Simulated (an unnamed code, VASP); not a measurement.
**Cross-check of Li2O between VASP and the unnamed code**

One calculation is typed for both programs; each brings its own data sets and cutoff. How far apart do they land?

Calculated with the unnamed code; plane waves, with VASP 6.6.1 beside it; single point at LDA.

### 1. Set-up

The structure is trigonal, space group R-3m (No. 166). Conventional cell: a = 3.624 Å, b = 3.624 Å, c = 7.970 Å, α = 90.00°, β = 90.00°, γ = 120.00°. Nearest to O lie 8 Li at 1.99 to 2.20 Å. Li has 4 O at 1.99 to 2.20 Å nearest. Farther neighbours and most contacts between anions are not listed.

### 2. The unnamed code: single point, LDA

The unnamed code runs on its default PAW (the set named soft_2) files.

With cell and atoms fixed, the geometry can't cause a difference; cores, projectors, grids and the points listed under the comparison can.

Input file input.yaml:

```yaml
crystal:
  lattice:
    - [0.0, 2.0923173756, 5.3133333334]
    - [-5.436, -1.0461586878, -2.6566666667]
    - [0.0, -6.2769521266, 0.0]
  atoms:
    - { symbol: O, position: [0.1666666667, 0.3333333333, 0.5] }
    - { symbol: O, position: [0.3333333333, 0.6666666667, 0.0] }
    - { symbol: O, position: [0.8333333333, 0.6666666667, 0.5] }
    - { symbol: O, position: [0.0, 0.0, 0.0] }
    - { symbol: O, position: [0.5, 0.0, 0.5] }
    - { symbol: O, position: [0.6666666667, 0.3333333333, 0.0] }
    - { symbol: Li, position: [0.2916666667, 0.3333333333, 0.875] }
    - { symbol: Li, position: [0.4583333333, 0.6666666667, 0.375] }
    - { symbol: Li, position: [0.9583333333, 0.6666666667, 0.875] }
    - { symbol: Li, position: [0.125, 0.0, 0.375] }
    - { symbol: Li, position: [0.625, 0.0, 0.875] }
    - { symbol: Li, position: [0.7916666667, 0.3333333333, 0.375] }
    - { symbol: Li, position: [0.5416666667, 0.3333333333, 0.625] }
    - { symbol: Li, position: [0.7083333333, 0.6666666667, 0.125] }
    - { symbol: Li, position: [0.2083333333, 0.6666666667, 0.625] }
    - { symbol: Li, position: [0.375, 0.0, 0.125] }
    - { symbol: Li, position: [0.875, 0.0, 0.625] }
    - { symbol: Li, position: [0.0416666667, 0.3333333333, 0.125] }
hamiltonian:
  xc: lda
  pseudopotentials: { kind: paw }
kpoints:
  mp_grid: { grid: [3, 3, 3] }
scf:
  occupations: { method: gaussian, width: 0.05 }
  n_extra_bands: 8
output:
  forces: true
  stress: true
  eigenvalues: true
  write_density: true
  write_potential: true
  elf: true
  volumetric_format: npy
```

Launch:

```
$ dft run input.yaml --threads 8 --pin off --max-ram 18432MiB --backend cpu --events-out ev --progress --plain --runs-dir out
```

Numbers of over 12 decimals in the logs are rounded to 6 here.

Output:

```text
scf.n_extra_bands = 8 over 36 filled bands (N_el = 72.0): the run solves 44 bands
Engine: dft, aarch64-unknown-linux-gnu
Pseudopotentials: kind: paw
Pseudopotential: O, paw, valence charge 6, recommended cutoff 420 eV (normal), O.paw
Pseudopotential: Li, paw, valence charge 3, recommended cutoff 420 eV (normal), Li.paw
Functional definition: SPW92
  exchange = slater_x
  correlation = pw_c
Crystal: 18 atoms, lattice volume = 181.299 Å³
Basis set: ecut = 420 eV, 3557 PW (Γ)
Bands: 44, of which v1, the nominal top of the filled ones, is band 36 counted from 1 (35 counted from 0)
Symmetry: 24 space group operations
Space group: R-3m (ITA 166), of the structure as read, at distance tolerance 5.7e-5 Å
k-points: 10 of 27
Non-local potential: O, projectors of the file, l = 0: 2, l = 1: 2, l = 2: 1
Non-local potential: Li, projectors of the file, l = 0: 3, l = 1: 2, l = 2: 1
PAW form: soft (Blöchl's): semilocal exchange-correlation on the pseudo side does not see the compensation charge
PAW frozen core: O, regenerated for the run's functional, and the local potential with it (the file was generated under x = pbe(κ = 0.804, μ = 0.219515), c = pbe(β = 0.066725))
PAW one-centre angular grid: O, 110 points (default); XC on 64 Gauss nodes
PAW one-centre angular grid: Li, 110 points (default); XC on 64 Gauss nodes
Initial density: superposition of atomic densities (neutral atoms: chi_scale 0, normalization atom), corrected by the library's trained network
Initial wavefunctions: pseudopotential atomic-orbital guess
Functional: x = slater, c = lda
SCF iter   1: F=—  HF=-5768.721208 eV  |F-HF|=—  |Δ(HF+E_count)|=         —  Δρ=1.42e-2  dr2=3.40e-1  ethr=1.77e-3  ⟨swp⟩=11.7  Hψ=1955  notcnv=0  defer=2
preconditioner: auto → Resta (q_TF=auto, 2.339 Å⁻¹)  ε∞=4.1  [insulator: Δε(μ)=3.491 eV  Ē_g=10.846 eV  σ=0.050 eV  W_gap=1.00  n_scr=38 (ndim 8)  ℏωp=19.1 eV  f_vac=0.002  D(μ)=0.00/eV (n_scr^D=0)  ε∞_Penn≈4.1]
SCF iter   2: F=—  HF=-5768.598500 eV  |F-HF|=—  |Δ(HF+E_count)|=   1.23e-1  Δρ=5.73e-3  dr2=2.30e-2  ethr=4.72e-4  ⟨swp⟩=2.1  Hψ=757  notcnv=0  defer=23
SCF iter   3: F=—  HF=-5768.583606 eV  |F-HF|=—  |Δ(HF+E_count)|=   1.49e-2  Δρ=1.92e-3  dr2=5.99e-3  ethr=3.20e-5  ⟨swp⟩=2.4  Hψ=735  notcnv=0  defer=23
SCF iter   4: F=—  HF=-5768.580284 eV  |F-HF|=—  |Δ(HF+E_count)|=   3.32e-3  Δρ=3.47e-4  dr2=1.72e-4  ethr=8.32e-6  ⟨swp⟩=2.0  Hψ=738  notcnv=0  defer=23
SCF iter   5: F=—  HF=-5768.580263 eV  |F-HF|=—  |Δ(HF+E_count)|=   2.06e-5  Δρ=4.31e-5  dr2=2.16e-6  ethr=2.39e-7  ⟨swp⟩=2.5  Hψ=551  notcnv=0  defer=23
SCF iter   6: F=—  HF=-5768.580236 eV  |F-HF|=—  |Δ(HF+E_count)|=   2.70e-5  Δρ=8.75e-6  dr2=1.83e-7  ethr=3.00e-9  ⟨swp⟩=2.1  Hψ=601  notcnv=0  defer=23
SCF iter   7: F=-5768.580236 eV  HF=-5768.580236 eV  |F-HF|=1.67e-9  |Δ(HF+E_count)|=   1.13e-7  Δρ=1.26e-6  dr2=2.34e-9  ethr=1.39e-10  ⟨swp⟩=12.3  Hψ=2393  notcnv=0
SCF 1 converged in 7 iterations: F = -5768.580236 eV  dr2 = 2.34e-9
  greatest PAW one-centre occupation: 1.000 electrons in one spin orbital (limit 2), on the Li atom at site 17 (counted from 0), in its partial waves of l = 0
SCF converged after 7 iterations
Free energy (F): -5768.580236 eV
Harris-Foulkes:  -5768.580236 eV  (|F-HF|=1.67e-9)
Internal energy: -5768.580236 eV  (E = F + TS)
E sigma→0 (E₀):  -5768.580236 eV
Fermi energy:    3.259359 eV
--- Per-component energies (eV) ---
  E_band       = -1129.261842
  E_kinetic    = 1300.374382
  E_local      = -3696.849174  (includes V_loc(G=0)·N_el)
  E_nonlocal   = -97.648111
  E_hartree    = 1224.663393
  E_xc         = -565.392897
  E_vxc        = -729.421074  (∫ρ·V_xc dr)
  E_paw        = -1102.163896  (= ΣΔE_a)
  E_vpaw       = -355.060450  (= ΣTr[D̂ρ^β])
  E_aug_tail   = 0.014652  (compensation charges beyond the density's cutoff)
  E_ewald      = -2832.160114
  E_core_change = 0.581529  (= ΣΔE_core)
  E_smearing   = -0.000000  (= −TS)
  E_closure    = 0.000000  (closes the sum)
  Σ components = -5768.580236   (vs F -5768.580236, Δ=0.00e0)
--- Forces (eV/Å), atoms counted from 1 ---
  atom   1  O      0.00000000     0.00000000     0.00000000
  atom   2  O     -0.00000000    -0.00000000     0.00000000
  atom   3  O      0.00000000     0.00000000    -0.00000000
  atom   4  O      0.00000000     0.00000000     0.00000000
  atom   5  O     -0.00000000     0.00000000     0.00000000
  atom   6  O     -0.00000000     0.00000000     0.00000000
  atom   7  Li    -0.00000000    -0.00001688     0.16457590
  atom   8  Li    -0.00000000    -0.00001688     0.16457590
  atom   9  Li    -0.00000000    -0.00001688     0.16457590
  atom  10  Li     0.00000000    -0.00001688     0.16457590
  atom  11  Li    -0.00000000    -0.00001688     0.16457590
  atom  12  Li     0.00000000    -0.00001688     0.16457590
  atom  13  Li     0.00000000     0.00001688    -0.16457590
  atom  14  Li    -0.00000000     0.00001688    -0.16457590
  atom  15  Li     0.00000000     0.00001688    -0.16457590
  atom  16  Li     0.00000000     0.00001688    -0.16457590
  atom  17  Li     0.00000000     0.00001688    -0.16457590
  atom  18  Li    -0.00000000     0.00001688    -0.16457590
  max |Σ_I F_I| component: 8.33e-17 eV/Å
--- Stress (GPa, compression-positive) ---
      -16.478580       0.000000       0.000000
        0.000000     -16.478481      -0.000673
       -0.000000      -0.000672     -11.071846
  P = ⅓ Tr σ = -14.6763 GPa (-146.763 kbar)
--- Band table (eV; the first three rows and the last of 10) ---
  k-point 0: bands = [... 32 lower, 1.0639, 1.2947, 1.2947, 1.4230, 5.0957, 7.7183, 7.7183, 7.9224, ... 4 higher]
  k-point 1: bands = [... 32 lower, 1.1170, 1.1244, 1.2317, 1.3114, 5.8179, 7.2803, 7.7947, 7.7947, ... 4 higher]
  k-point 2: bands = [... 32 lower, 0.7816, 1.0637, 1.1082, 1.3294, 5.9361, 6.0542, 7.4792, 7.6552, ... 4 higher]
  k-point 9: bands = [... 32 lower, 1.1169, 1.1169, 1.1244, 1.1244, 6.1884, 6.5199, 6.5199, 7.2803, ... 4 higher]
```

Run time: 2.1 s. Hardware: 8 threads of Arm Neoverse N1, shared host; peak memory 0.71 GiB.

The column dr2 measures how far the density is from self-consistency, as an energy; F and HF (Harris–Foulkes) agree once it is small.

The run ends at a pressure of -14.68 GPa, with forces up to 0.16 eV/Å.

### 3. VASP: single point, LDA

The same cell, functional (in two slightly different forms), mesh and smearing now go to VASP, with its own data sets and cutoff.

Lines of VASP's logs that name or quote its potential files are left out.

Input file INCAR:

```
SYSTEM = Li2O
PREC = Accurate
ENCUT = 500
EDIFF = 1E-05
NELM = 100
ISMEAR = 0
SIGMA = 0.05
LREAL = .FALSE.
ALGO = Normal
GGA = CA
NBANDS = 54
LWAVE = .FALSE.
LCHARG = .FALSE.
KPAR = 2
NCORE = 4
ICORELEVEL = 1
```

Input file POSCAR:

```
Li2O
1.0
    0.0000000000      2.0923173756      5.3133333334
   -5.4360000000     -1.0461586878     -2.6566666667
    0.0000000000     -6.2769521266      0.0000000000
O O Li
1 5 12
Direct
    0.1666666667      0.3333333333      0.5000000000
    0.3333333333      0.6666666667      0.0000000000
    0.8333333333      0.6666666667      0.5000000000
    0.0000000000      0.0000000000      0.0000000000
    0.5000000000      0.0000000000      0.5000000000
    0.6666666667      0.3333333333      0.0000000000
    0.2916666667      0.3333333333      0.8750000000
    0.4583333333      0.6666666667      0.3750000000
    0.9583333333      0.6666666667      0.8750000000
    0.1250000000      0.0000000000      0.3750000000
    0.6250000000      0.0000000000      0.8750000000
    0.7916666667      0.3333333333      0.3750000000
    0.5416666667      0.3333333333      0.6250000000
    0.7083333333      0.6666666667      0.1250000000
    0.2083333333      0.6666666667      0.6250000000
    0.3750000000      0.0000000000      0.1250000000
    0.8750000000      0.0000000000      0.6250000000
    0.0416666667      0.3333333333      0.1250000000
```

Input file KPOINTS:

```
Automatic mesh
0
Gamma
3 3 3
0 0 0
```

Potentials, in the order of the species: O, O and Li_sv (PBE family, release 64).

Launch:

```
$ mpirun -np 8 vasp_std
```

Output:

```text
[banner, memory and clock lines left out]
running    8 mpi-ranks, on    1 nodes
 distrk:  each k-point on    4 cores,    2 groups
 distr:  one band on    4 cores,    1 groups

 POSCAR found type information on POSCAR O O Li
 POSCAR found :  3 types and      18 ions
|                                                                             |
|               ----> ADVICE to this user running VASP <----                  |
|                                                                             |
|     You have a (more or less) 'large supercell' and for larger cells it     |
|     might be more efficient to use real-space projection operators.         |
|     Therefore, try LREAL= Auto in the INCAR file.                           |
|     Mind: For very accurate calculation, you might also keep the            |
|     reciprocal projection scheme (i.e. LREAL=.FALSE.).                      |
|                                                                             |

|                                                                             |
|               ----> ADVICE to this user running VASP <----                  |
|                                                                             |
|     You enforced a specific xc type in the INCAR file but a different       |
|     [... a line on the potential file left out ...]
|     I HOPE YOU KNOW WHAT YOU ARE DOING!                                     |
|                                                                             |

 LDA part: xc-table for (Slater(with rela. corr.)+CA(PZ))
 , standard interpolation
 POSCAR, INCAR and KPOINTS ok, starting setup
 FFT: planning ... GRIDC
 FFT: planning ... GRID_SOFT
 FFT: planning ... GRID
 WAVECAR not read
 entering main loop
       N       E                     dE             d eps       ncg     rms          rms(c)
DAV:   1     0.578632874243E+03    0.57863E+03   -0.30989E+04  1080   0.143E+03
DAV:   2    -0.206984102010E+02   -0.59933E+03   -0.55483E+03  1216   0.386E+02
DAV:   3    -0.902820920090E+02   -0.69584E+02   -0.69024E+02  1492   0.110E+02
DAV:   4    -0.101309535658E+03   -0.11027E+02   -0.10928E+02  1944   0.358E+01
DAV:   5    -0.101998546714E+03   -0.68901E+00   -0.68874E+00  1728   0.855E+00    0.173E+01
DAV:   6    -0.922255109430E+02    0.97730E+01   -0.38446E+01  1338   0.218E+01    0.805E+00
DAV:   7    -0.920071592713E+02    0.21835E+00   -0.53913E+00  1632   0.718E+00    0.401E+00
DAV:   8    -0.918135809832E+02    0.19358E+00   -0.78478E-01  1392   0.407E+00    0.951E-01
DAV:   9    -0.917953155226E+02    0.18265E-01   -0.12489E-01  1800   0.122E+00    0.325E-01
DAV:  10    -0.917977551502E+02   -0.24396E-02   -0.19374E-02  1544   0.458E-01    0.917E-02
DAV:  11    -0.917978251261E+02   -0.69976E-04   -0.12354E-03  1672   0.127E-01    0.455E-02
DAV:  12    -0.917978153445E+02    0.97816E-05   -0.13298E-04  1584   0.430E-02    0.238E-02
DAV:  13    -0.917978152688E+02    0.75762E-07   -0.10106E-05   976   0.167E-02
   1 F= -.91797815E+02 E0= -.91797815E+02  d E =-.260893E-24
```

Parts of OUTCAR (step 3):

```text
ion  position               nearest neighbor table
   1  0.167  0.333  0.500-  12 1.99  13 1.99  10 2.20  17 2.20   7 2.20  18 2.20   8 2.20  15 2.20

  LATTYP: Found a base centered monoclinic cell.
 ALAT       =     5.7104555958
 B/A-ratio  =     1.9038761124
 C/A-ratio  =     1.0992033860
 COS(beta)  =    -0.3664011287

 Subroutine GETGRP returns: Found  4 space group operations
 (whereof  2 operations were pure point group operations)

The static configuration has the point symmetry C_2 .
 The point group associated with its full space group is C_2h.

 Found     10 irreducible k-points:

   k-points           NKPTS =     10   k-points in BZ     NKDIM =     10   number of bands    NBANDS=     54

   dimension x,y,z NGX =    42 NGY =   48 NGZ =   48
   dimension x,y,z NGXF=    84 NGYF=   96 NGZF=   96

   ENCUT  =  500.0 eV  36.75 Ry    6.06 a.u.  10.41 11.20 11.44*2*pi/ulx,y,z

   NELECT =      72.0000    total number of electrons

 k-points in reciprocal lattice and weights: Automatic mesh
   0.00000000  0.00000000  0.00000000       0.037
   0.33333333 -0.00000000  0.00000000       0.148
   0.00000000  0.33333333  0.00000000       0.074
   0.33333333  0.33333333  0.00000000       0.074
   0.00000000 -0.00000000  0.33333333       0.074
   0.33333333 -0.00000000  0.33333333       0.148
  -0.33333333 -0.00000000  0.33333333       0.148
   0.00000000  0.33333333  0.33333333       0.148
   0.33333333  0.33333333  0.33333333       0.074
  -0.33333333 -0.33333333  0.33333333       0.074

 the core state eigenenergies are
   1-  1s   -503.3479
   2-  1s   -503.3474
   3-  1s   -503.3470
   4-  1s   -503.3474
   5-  1s   -503.3470
   6-  1s   -503.3482
   7-
   8-
   9-
  10-
  11-
  12-
  13-
  14-
  15-
  16-
  17-
  18-

 E-fermi :   0.4837

 k-point     1 :       0.0000    0.0000    0.0000
  band No.  band energies     occupation
    ...
     32      -0.2563      2.00000
     33      -0.2287      2.00000
     34       0.0021      2.00000
     35       0.0021      2.00000
     36       0.1310      2.00000
     37       3.8218      0.00000
     38       6.4143      0.00000
     39       6.4143      0.00000
     40       6.6188      0.00000
     41       6.6188      0.00000
    ...

 k-point     2 :       0.3333   -0.0000    0.0000
  band No.  band energies     occupation
    ...
     32      -0.6301      2.00000
     33      -0.4527      2.00000
     34      -0.4295      2.00000
     35      -0.2923      2.00000
     36      -0.0918      2.00000
     37       4.6263      0.00000
     38       5.9177      0.00000
     39       6.0284      0.00000
     40       6.1282      0.00000
     41       6.4104      0.00000
    ...

 k-point     3 :       0.0000    0.3333    0.0000
  band No.  band energies     occupation
    ...
     32      -0.5765      2.00000
     33      -0.5117      2.00000
     34      -0.2293      2.00000
     35      -0.1845      2.00000
     36       0.0371      2.00000
     37       4.6577      0.00000
     38       4.7488      0.00000
     39       6.1913      0.00000
     40       6.3530      0.00000
     41       6.9903      0.00000
    ...

  Total      -18.8671371    -18.8714029    -12.6070726      0.0000000      0.0011630      0.0000000
  in kB     -166.7328839   -166.7705812   -111.4113689      0.0000000      0.0102780      0.0000000
  external PRESSURE =    -148.3049447 kB  Pullay stress =       0.0000000 kB

  energy-cutoff  :      500.00
  volume of cell :      181.30
      direct lattice vectors                 reciprocal lattice vectors
     0.000000000  2.092317376  5.313333333    -0.091979397  0.000000000  0.188205772
    -5.436000000 -1.046158688 -2.656666667    -0.183958793  0.000000000  0.000000000
     0.000000000 -6.276952127  0.000000000     0.000000000 -0.159312988  0.062735257

 POSITION                                       TOTAL-FORCE (eV/Angst)
 -----------------------------------------------------------------------------------
     -1.81200     -3.13848      0.00000         0.000000     -0.000000      0.000000
     -3.62400     -0.00000     -0.00000        -0.000021      0.000000      0.000000
     -3.62400     -2.09232      2.65667        -0.000030     -0.000000      0.000000
      0.00000      0.00000      0.00000         0.000021     -0.000000      0.000000
      0.00000     -2.09232      2.65667         0.000030      0.000000      0.000000
     -1.81200      1.04616      2.65667         0.000000      0.000000      0.000000
     -1.81200     -5.23079      0.66417         0.000000      0.000036      0.152412
     -3.62400     -2.09232      0.66417         0.000027      0.000025      0.152330
     -3.62400     -4.18463      3.32083         0.000029      0.000021      0.152376
      0.00000     -2.09232      0.66417        -0.000027      0.000025      0.152330
      0.00000     -4.18463      3.32083        -0.000029      0.000021      0.152376
     -1.81200     -1.04616      3.32083         0.000000      0.000067      0.152436
     -1.81200     -3.13848      1.99250         0.000000     -0.000067     -0.152436
     -3.62400     -0.00000      1.99250         0.000029     -0.000021     -0.152376
     -3.62400     -4.18463     -0.66417         0.000027     -0.000025     -0.152330
      0.00000      0.00000      1.99250        -0.000029     -0.000021     -0.152376
      0.00000     -2.09232      4.64917        -0.000027     -0.000025     -0.152330
     -1.81200     -1.04616     -0.66417         0.000000     -0.000036     -0.152412
 -----------------------------------------------------------------------------------
    total drift:                                0.000002      0.000001      0.000002

  FREE ENERGIE OF THE ION-ELECTRON SYSTEM (eV)
  ---------------------------------------------------
  free  energy   TOTEN  =       -91.7978152688 eV

  energy  without entropy=      -91.7978152688  energy(sigma->0) =      -91.79781527

[... 3 further parts left out ...]
```

The run ends at a pressure of -14.83 GPa, with forces up to 0.15 eV/Å.

### 4. Differences

Known differences besides the potentials themselves: the two LDA forms differ slightly; the cutoff is 420 eV in the unnamed code and 500 eV in VASP; the unnamed code makes its cores anew for this functional, VASP keeps those of its PBE data sets; VASP's log shows a relativistic correction to its local exchange, the unnamed code's none. Total energies have different zeros and are not compared.

Both answers:

```tsv
quantity	unnamed code	VASP	difference
pressure (GPa)	-14.68	-14.83	+0.15
pressure without the unnamed code's Pulay correction (GPa)	-15.23	-14.83	-0.40
gap on the k mesh (eV)	3.673	3.691	-0.018
```

Forces on 7 of the 18 atoms, those with the largest forces and the largest differences (eV/Å; atoms numbered as in POSCAR):

```tsv
atom	unnamed code x, y, z	VASP x, y, z
Li8	0.000, 0.000, 0.165	0.000, 0.000, 0.152
Li13	0.000, 0.000, -0.165	0.000, 0.000, -0.152
Li14	0.000, 0.000, -0.165	0.000, 0.000, -0.152
Li15	0.000, 0.000, -0.165	0.000, 0.000, -0.152
Li16	0.000, 0.000, -0.165	0.000, 0.000, -0.152
Li17	0.000, 0.000, -0.165	0.000, 0.000, -0.152
Li18	0.000, 0.000, -0.165	0.000, 0.000, -0.152
```

The forces differ by 5.8 meV/Å r.m.s., which is 8.0 % of the r.m.s. force of 0.07 eV/Å (both taken over all components). A gap on the mesh is an upper bound, since the band edges may lie between its points. The unnamed code's pressure holds a Pulay correction of 0.55 GPa; VASP's holds none.

### 5. What came out

```
r.m.s. force difference (single point, LDA) : 5.8 meV/Å
```

**Reading.** The r.m.s. force difference is 5.8 meV/Å (single point, LDA), within the 12 meV/Å picked in this series as the mark of a large difference. Such differences can come from data sets, numerical settings and the points named under the comparisons, not from the functional's error against experiment.

[Lines on the potential files, build, host, timing and source positions are cut from VASP's logs without a mark.]

[Logs are printed without paths, hosts, clocks, repeated set-up lines and the standing remarks that a program may print on its own settings, such as how far it seeks lower states.]

[Hosts, paths, dates, database ids (printed as entryN), source tags and the programs' standing remarks are cut or masked in the printed files.]
